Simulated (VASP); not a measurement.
# MnS: the band gap up a ladder of functionals

Wanted: bands and gap of MnS from one functional after another. The levels: PBE, LDA, PBEsol, r2SCAN, TB-mBJ, HSE06, LAK, TPSS and HSE03. The start cell is built, not measured: it takes the structure of a Materials Project entry for MnSe (space group 225 there), with some of its atoms replaced by other elements, volume scaled by an estimate. LASPH is on for some levels and off for others; the table marks which.

Main program and level: VASP 6.6.1; PBE, spin-polarised from a ferromagnetic start (one magnetic atom a cell); plane waves and PAW (Mn_pv, S), in the first sound run; inputs show where later runs differ.

### 1. The starting structure

Before any relaxation, the start is as follows. The structure is cubic, space group Fm-3m (No. 225). The conventional cell has a = 5.360 Å, b = 5.360 Å, c = 5.360 Å, α = 90.00°, β = 90.00°, γ = 90.00°. Nearest to Mn lie 6 S at 2.68 Å. Nearest to S lie 6 Mn at 2.68 Å. It derives from MnSe. it takes the structure of a Materials Project entry for MnSe (space group 225 there), with some of its atoms replaced by other elements, volume scaled by an estimate. Farther neighbours and most contacts between anions are not listed.

Structure file:

```cif
data_structure
_symmetry_space_group_name_H-M 'Fm-3m'
_symmetry_Int_Tables_number 225
_cell_length_a 5.3597
_cell_length_b 5.3597
_cell_length_c 5.3597
_cell_angle_alpha 90.000
_cell_angle_beta 90.000
_cell_angle_gamma 90.000
_cell_volume 153.97
loop_
_atom_site_label
_atom_site_type_symbol
_atom_site_symmetry_multiplicity
_atom_site_Wyckoff_symbol
_atom_site_fract_x
_atom_site_fract_y
_atom_site_fract_z
_atom_site_occupancy
Mn1 Mn 4 a 0.00000 0.00000 0.00000 1
S1 S 4 b 0.50000 0.00000 0.00000 1
```

### 2. Relaxation of the start cell

Properties are meant for the cell that this level of theory prefers, so cell and atoms are relaxed first (ISIF = 3) until forces and stress are small; EDIFFG sets the threshold. PBE, the usual starting point, adds the gradient of the density.

The input, INCAR:

```
SYSTEM = MnS
PREC = Accurate
ENCUT = 400
EDIFF = 1E-06
NELM = 100
ISMEAR = -1
SIGMA = 0.05
LREAL = .FALSE.
ALGO = Normal
GGA = PE
NBANDS = 16
ISPIN = 2
MAGMOM = 4 0
LMAXMIX = 4
LORBIT = 11
LWAVE = .FALSE.
LCHARG = .FALSE.
KPAR = 4
IBRION = 2
NSW = 60
ISIF = 3
EDIFFG = -0.01
```

The input, POSCAR:

```
MnS
1.0
    0.0000000000      2.6798720000      2.6798720000
    2.6798720000      0.0000000000      2.6798720000
    2.6798720000      2.6798720000      0.0000000000
Mn S
1 1
Direct
    0.0000000000      0.0000000000      0.0000000000
    0.5000000000      0.5000000000      0.5000000000
```

The input, KPOINTS:

```
Automatic mesh
0
Gamma
7 7 7
0 0 0
```

The projector-augmented-wave data sets are Mn_pv and S (PBE family, release 64).

The run is started by

```sh
$ mpirun -np 4 vasp_std
```

The program printed:

```text
[banner, memory and clock lines left out]
running    4 mpi-ranks, on    1 nodes
 distrk:  each k-point on    1 cores,    4 groups
 distr:  one band on    1 cores,    1 groups

 POSCAR found type information on POSCAR MnS
 POSCAR found :  2 types and       2 ions
 LDA part: xc-table for (Slater+PW92), standard interpolation
 POSCAR, INCAR and KPOINTS ok, starting setup
 FFT: planning ... GRIDC
 FFT: planning ... GRID_SOFT
 FFT: planning ... GRID
 WAVECAR not read
 entering main loop
       N       E                     dE             d eps       ncg     rms          rms(c)
DAV:   1     0.119323370594E+03    0.11932E+03   -0.93769E+03  1320   0.998E+02
DAV:   2    -0.998560066409E+01   -0.12931E+03   -0.12288E+03  1480   0.284E+02
DAV:   3    -0.150573214885E+02   -0.50717E+01   -0.50489E+01  1544   0.645E+01
DAV:   4    -0.151151164806E+02   -0.57795E-01   -0.57791E-01  1504   0.707E+00
DAV:   5    -0.151163333411E+02   -0.12169E-02   -0.12169E-02  1520   0.105E+00    0.108E+01
DAV:   6    -0.140035727945E+02    0.11128E+01   -0.80893E+00  1320   0.326E+01    0.105E+01
DAV:   7    -0.139744809418E+02    0.29092E-01   -0.78848E-01  1280   0.120E+01    0.590E+00
DAV:   8    -0.139769882203E+02   -0.25073E-02   -0.44697E-02  1384   0.196E+00    0.309E+00
DAV:   9    -0.139719741069E+02    0.50141E-02   -0.16877E-02  1392   0.148E+00    0.351E-01
DAV:  10    -0.139725159514E+02   -0.54184E-03   -0.25908E-03  1352   0.422E-01    0.140E-01
DAV:  11    -0.139725121308E+02    0.38206E-05   -0.44243E-04  1408   0.162E-01    0.126E-01
DAV:  12    -0.139725741622E+02   -0.62031E-04   -0.72369E-05  1328   0.895E-02    0.904E-02
DAV:  13    -0.139725897380E+02   -0.15576E-04   -0.11178E-05  1456   0.292E-02    0.532E-02
DAV:  14    -0.139726019273E+02   -0.12189E-04   -0.16798E-05  1344   0.405E-02    0.114E-02
DAV:  15    -0.139726027812E+02   -0.85387E-06   -0.84233E-07   904   0.107E-02
   1 F= -.13972603E+02 E0= -.13969020E+02  d E =-.139726E+02  mag=     4.8576
 curvature:   0.00 expect dE= 0.000E+00 dE for cont linesearch  0.000E+00
 trial: gam= 0.00000 g(F)=  0.359E-60 g(S)=  0.226E+00 ort = 0.000E+00 (trialstep = 0.100E+01)
 search vector abs. value=  0.226E+00
 bond charge predicted
       N       E                     dE             d eps       ncg     rms          rms(c)
DAV:   1    -0.189917215799E+02   -0.50191E+01   -0.69515E+01  1280   0.110E+02    0.224E+01
DAV:   2    -0.146674754946E+02    0.43242E+01   -0.25147E+01  1280   0.634E+01    0.146E+01
DAV:   3    -0.140916649966E+02    0.57581E+00   -0.38330E+00  1344   0.306E+01    0.632E+00
DAV:   4    -0.141295170870E+02   -0.37852E-01   -0.11338E+00  1312   0.102E+01    0.355E+00
DAV:   5    -0.141193715133E+02    0.10146E-01   -0.33452E-02  1408   0.160E+00    0.207E+00
DAV:   6    -0.141120566184E+02    0.73149E-02   -0.10053E-02  1440   0.778E-01    0.103E+00
DAV:   7    -0.141087583198E+02    0.32983E-02   -0.65888E-03  1440   0.897E-01    0.207E-01
DAV:   8    -0.141089108545E+02   -0.15253E-03   -0.62913E-04  1408   0.278E-01    0.102E-01
DAV:   9    -0.141089052658E+02    0.55886E-05   -0.18004E-04  1576   0.155E-01    0.834E-02
DAV:  10    -0.141089069342E+02   -0.16684E-05   -0.21426E-05  1344   0.459E-02    0.463E-02
DAV:  11    -0.141089107096E+02   -0.37754E-05   -0.22339E-05  1560   0.460E-02    0.135E-02
DAV:  12    -0.141089093679E+02    0.13417E-05   -0.25983E-06  1008   0.118E-02    0.117E-02
DAV:  13    -0.141089091011E+02    0.26679E-06   -0.12097E-06   928   0.111E-02
   2 F= -.14108909E+02 E0= -.14105352E+02  d E =-.136306E+00  mag=     4.5978
 trial-energy change:   -0.136306  1 .order   -0.125987   -0.225564   -0.026410
 step:   1.0988(harm=  1.1326)  dis= 0.00000  next Energy=   -14.110224 (dE=-0.138E+00)
 bond charge predicted
       N       E                     dE             d eps       ncg     rms          rms(c)
DAV:   1    -0.141577327983E+02   -0.48823E-01   -0.72567E-01  1280   0.120E+01    0.219E+00
DAV:   2    -0.141136389353E+02    0.44094E-01   -0.17841E-01  1280   0.657E+00    0.196E+00
DAV:   3    -0.141113216155E+02    0.23173E-02   -0.83033E-03  1336   0.132E+00    0.479E-01
DAV:   4    -0.141105890408E+02    0.73257E-03   -0.34305E-03  1360   0.336E-01    0.254E-01
DAV:   5    -0.141104114457E+02    0.17760E-03   -0.37679E-04  1448   0.241E-01    0.161E-01
DAV:   6    -0.141103613458E+02    0.50100E-04   -0.65936E-05  1376   0.725E-02    0.584E-02
DAV:   7    -0.141103635846E+02   -0.22388E-05   -0.10891E-05  1472   0.330E-02    0.161E-02
DAV:   8    -0.141103625486E+02    0.10360E-05   -0.26456E-06  1304   0.124E-02    0.628E-03
DAV:   9    -0.141103620691E+02    0.47943E-06   -0.16315E-07   640   0.413E-03
   3 F= -.14110362E+02 E0= -.14106710E+02  d E =-.137759E+00  mag=     4.5715
 curvature:  -0.53 expect dE=-0.488E-05 dE for cont linesearch -0.488E-05
 trial: gam=-0.00635 g(F)=  0.165E-60 g(S)=  0.921E-05 ort = 0.144E-02 (trialstep = 0.102E+01)
 search vector abs. value=  0.476E-09
 reached required accuracy - stopping structural energy minimisation
```

Run time: 13 s. Hardware: 4 MPI ranks of Intel Xeon 6975P-C (Granite Rapids), shared host; peak memory 0.66 GiB.

The logs omit lines about the potential files and the build; timing stands in the text.

From OUTCAR (step 2):

```text
ion  position               nearest neighbor table
   1  0.000  0.000  0.000-   2 2.68   2 2.68   2 2.68   2 2.68   2 2.68   2 2.68
   2  0.500  0.500  0.500-   1 2.68   1 2.68   1 2.68   1 2.68   1 2.68   1 2.68

  LATTYP: Found a face centered cubic cell.
 ALAT       =     5.3597440000

 Subroutine GETGRP returns: Found 48 space group operations
 (whereof 48 operations were pure point group operations)

The static configuration has the point symmetry O_h .

 Found     20 irreducible k-points:

   k-points           NKPTS =     20   k-points in BZ     NKDIM =     20   number of bands    NBANDS=     16

   dimension x,y,z NGX =    28 NGY =   28 NGZ =   28
   dimension x,y,z NGXF=    56 NGYF=   56 NGZF=   56

   ENCUT  =  400.0 eV  29.40 Ry    5.42 a.u.   6.18  6.18  6.18*2*pi/ulx,y,z

   NELECT =      19.0000    total number of electrons

 k-points in reciprocal lattice and weights: Automatic mesh
   0.00000000  0.00000000  0.00000000       0.003
   0.14285714  0.00000000  0.00000000       0.023
   0.28571429  0.00000000  0.00000000       0.023
   0.42857143  0.00000000  0.00000000       0.023
   0.14285714  0.14285714  0.00000000       0.017
   0.28571429  0.14285714  0.00000000       0.070
   0.42857143  0.14285714  0.00000000       0.070
  -0.42857143  0.14285714  0.00000000       0.070
  -0.28571429  0.14285714  0.00000000       0.070
[...]
-0.42857143  0.42857143  0.14285714       0.070
  -0.28571429  0.42857143  0.14285714       0.070

 average (electrostatic) potential at core
       1 -67.9033       2 -84.8263

 E-fermi :   7.3086

 spin component 1
 k-point     1 :       0.0000    0.0000    0.0000
  band No.  band energies     occupation
    ...
      8       4.0033      1.00000
      9       4.0033      1.00000
     10       5.3528      1.00000
     11       5.3528      1.00000
     12       5.3528      1.00000
     13       9.4617      0.00000
     14      16.0222      0.00000
     15      16.0222      0.00000
     16      16.0222      0.00000

 k-point     2 :       0.1429    0.0000    0.0000
  band No.  band energies     occupation
    ...
      8       4.0207      1.00000
      9       4.0207      1.00000
     10       4.8065      1.00000
     11       6.0527      1.00000
     12       6.0527      1.00000
     13      10.5696      0.00000
     14      14.7216      0.00000
     15      15.7916      0.00000
     16      15.7916      0.00000

 k-point     3 :       0.2857    0.0000    0.0000
  band No.  band energies     occupation
    ...
      8       4.2612      1.00000
      9       4.2612      1.00000
     10       4.7382      1.00000
     11       7.0729      0.99111
     12       7.0729      0.99111
     13      11.0389      0.00000
     14      14.1871      0.00000
     15      14.1871      0.00000
     16      14.8364      0.00000

 k-point     4 :       0.4286    0.0000    0.0000
  band No.  band energies     occupation
    ...
      6       2.2808      1.00000
      7       2.2808      1.00000
      8       4.4695      1.00000
      9       4.4695      1.00000
     10       4.8780      1.00000
     11       7.7964      0.00006
     12       7.7964      0.00006
     13      10.2917      0.00000
     14      12.9199      0.00000
     15      12.9199      0.00000
    ...

 k-point     5 :       0.1429    0.1429    0.0000
  band No.  band energies     occupation
    ...
      8       3.7878      1.00000
      9       4.0563      1.00000
     10       5.4537      1.00000
     11       5.4537      1.00000
     12       5.6988      1.00000
     13      11.1383      0.00000
     14      14.6510      0.00000
     15      15.0792      0.00000
     16      15.9420      0.00000

 k-point     6 :       0.2857    0.1429    0.0000
  band No.  band energies     occupation
    ...
      8       3.9837      1.00000
      9       4.2816      1.00000
     10       4.9214      1.00000
     11       5.9163      1.00000
     12       6.6875      1.00000
     13      12.0123      0.00000
     14      13.1314      0.00000
     15      14.2085      0.00000
     16      15.5378      0.00000

  Total       -0.0112800     -0.0112800     -0.0112800      0.0000000      0.0000000     -0.0000000
  in kB       -0.5421123     -0.5421123     -0.5421123      0.0000000      0.0000000     -0.0000000
  external PRESSURE =      -0.5421123 kB  Pullay stress =       0.0000000 kB

  energy-cutoff  :      400.00
  volume of cell :       33.34
      direct lattice vectors                 reciprocal lattice vectors
     0.000000000  2.554464117  2.554464117    -0.195735770  0.195735770  0.195735770
     2.554464117  0.000000000  2.554464117     0.195735770 -0.195735770  0.195735770
     2.554464117  2.554464117  0.000000000     0.195735770  0.195735770 -0.195735770

 POSITION                                       TOTAL-FORCE (eV/Angst)
 -----------------------------------------------------------------------------------
      0.00000      0.00000      0.00000        -0.000000      0.000000     -0.000000
      2.55446      2.55446      2.55446         0.000000     -0.000000      0.000000
 -----------------------------------------------------------------------------------
    total drift:                               -0.000000      0.000000      0.000000

  FREE ENERGIE OF THE ION-ELECTRON SYSTEM (eV)
  ---------------------------------------------------
  free  energy   TOTEN  =       -14.1103620691 eV

  energy  without entropy=      -14.1030577498  energy(sigma->0) =      -14.10670991

 reached required accuracy - stopping structural energy minimisation

 total charge
# of ion       s       p       d       tot
------------------------------------------
    1        0.225   6.181   4.956  11.362
    2        1.329   2.411   0.000   3.740
--------------------------------------------------
tot          1.554   8.593   4.956  15.102

 magnetization (x)
# of ion       s       p       d       tot
------------------------------------------
    1        0.053   0.042   4.055   4.149
    2        0.028   0.069   0.000   0.097
--------------------------------------------------
tot          0.081   0.111   4.055   4.246

[... 6 further parts left out ...]
```

The cell holds one magnetic atom, so no antiferromagnetic order fits into it. Experiment finds antiferromagnetic order in this phase (below 150 K, arxiv:1108.4537), so this ferromagnetic run describes another state. The k-mesh is coarse for a metal. LASPH is off, so gradient terms of the non-spherical density inside the spheres are left out; for open d or f shells this can shift gaps and moments. After so large a change of volume the plane waves of the start cell no longer fit, so the final stress carries a basis-set error. The run keeps the 48 symmetry operations of its start, so it cannot find a distortion of lower symmetry.

The steps of the relaxation:

```csv
step,energy less that of the first step (eV),largest force (eV/Å),pressure (GPa),volume (Å³)
1,0.0000,0.0000,-7.35,38.49
2,-0.1363,0.0000,-0.98,33.78
3,-0.1378,0.0000,-0.05,33.34
```

```csv
"conventional cell, symmetrised",before,after,change
a (Å),5.360,5.109,-4.7 %
b (Å),5.360,5.109,-4.7 %
c (Å),5.360,5.109,-4.7 %
volume (Å³/atom),19.25,16.67,-13.4 %
```

Final coordinates:

```xyz
2
Lattice="0.0000 2.5545 2.5545 2.5545 0.0000 2.5545 2.5545 2.5545 0.0000" Properties=species:S:1:pos:R:3 pbc="T T T"
Mn    0.0000    0.0000    0.0000
S     2.5545    2.5545    2.5545
```

Numbers from this step:

```yaml
electrons: 19
bands: 16
irreducible_k_points: 20
symmetry_operations: 48
free_energy_toten: -14.11 eV
energy_at_zero_smearing: -14.11 eV
fermi_energy: 7.309 eV
pressure: -0.05421 GPa
moment_of_the_cell_from_the_last_line_of_the_log: 4.572 μB
metallic: yes
scf_cycles_over_all_ionic_steps: 37
```

Spin moment in the PAW sphere by atom:

```csv
atom,spin moment in the PAW sphere (μB)
Mn1,4.15
S2,0.10
```

It ends with forces that vanish by symmetry and a pressure of -0.05 GPa.

[end of part 1 of 7]

[Lines on the potential files, build, host, timing and source positions are cut from VASP's logs without a mark.]

[Logs are printed without paths, hosts, clocks, repeated set-up lines and the standing remarks that a program may print on its own settings, such as how far it seeks lower states.]

[Hosts, paths, dates, database ids (printed as entryN), source tags and the programs' standing remarks are cut or masked in the printed files.]

[A measured line is paired with the nearest computed mode of its activity, which favours agreement.]

[In band tables of VASP the shares of atoms and orbitals are scaled to a sum of 1 inside the atoms' spheres.]
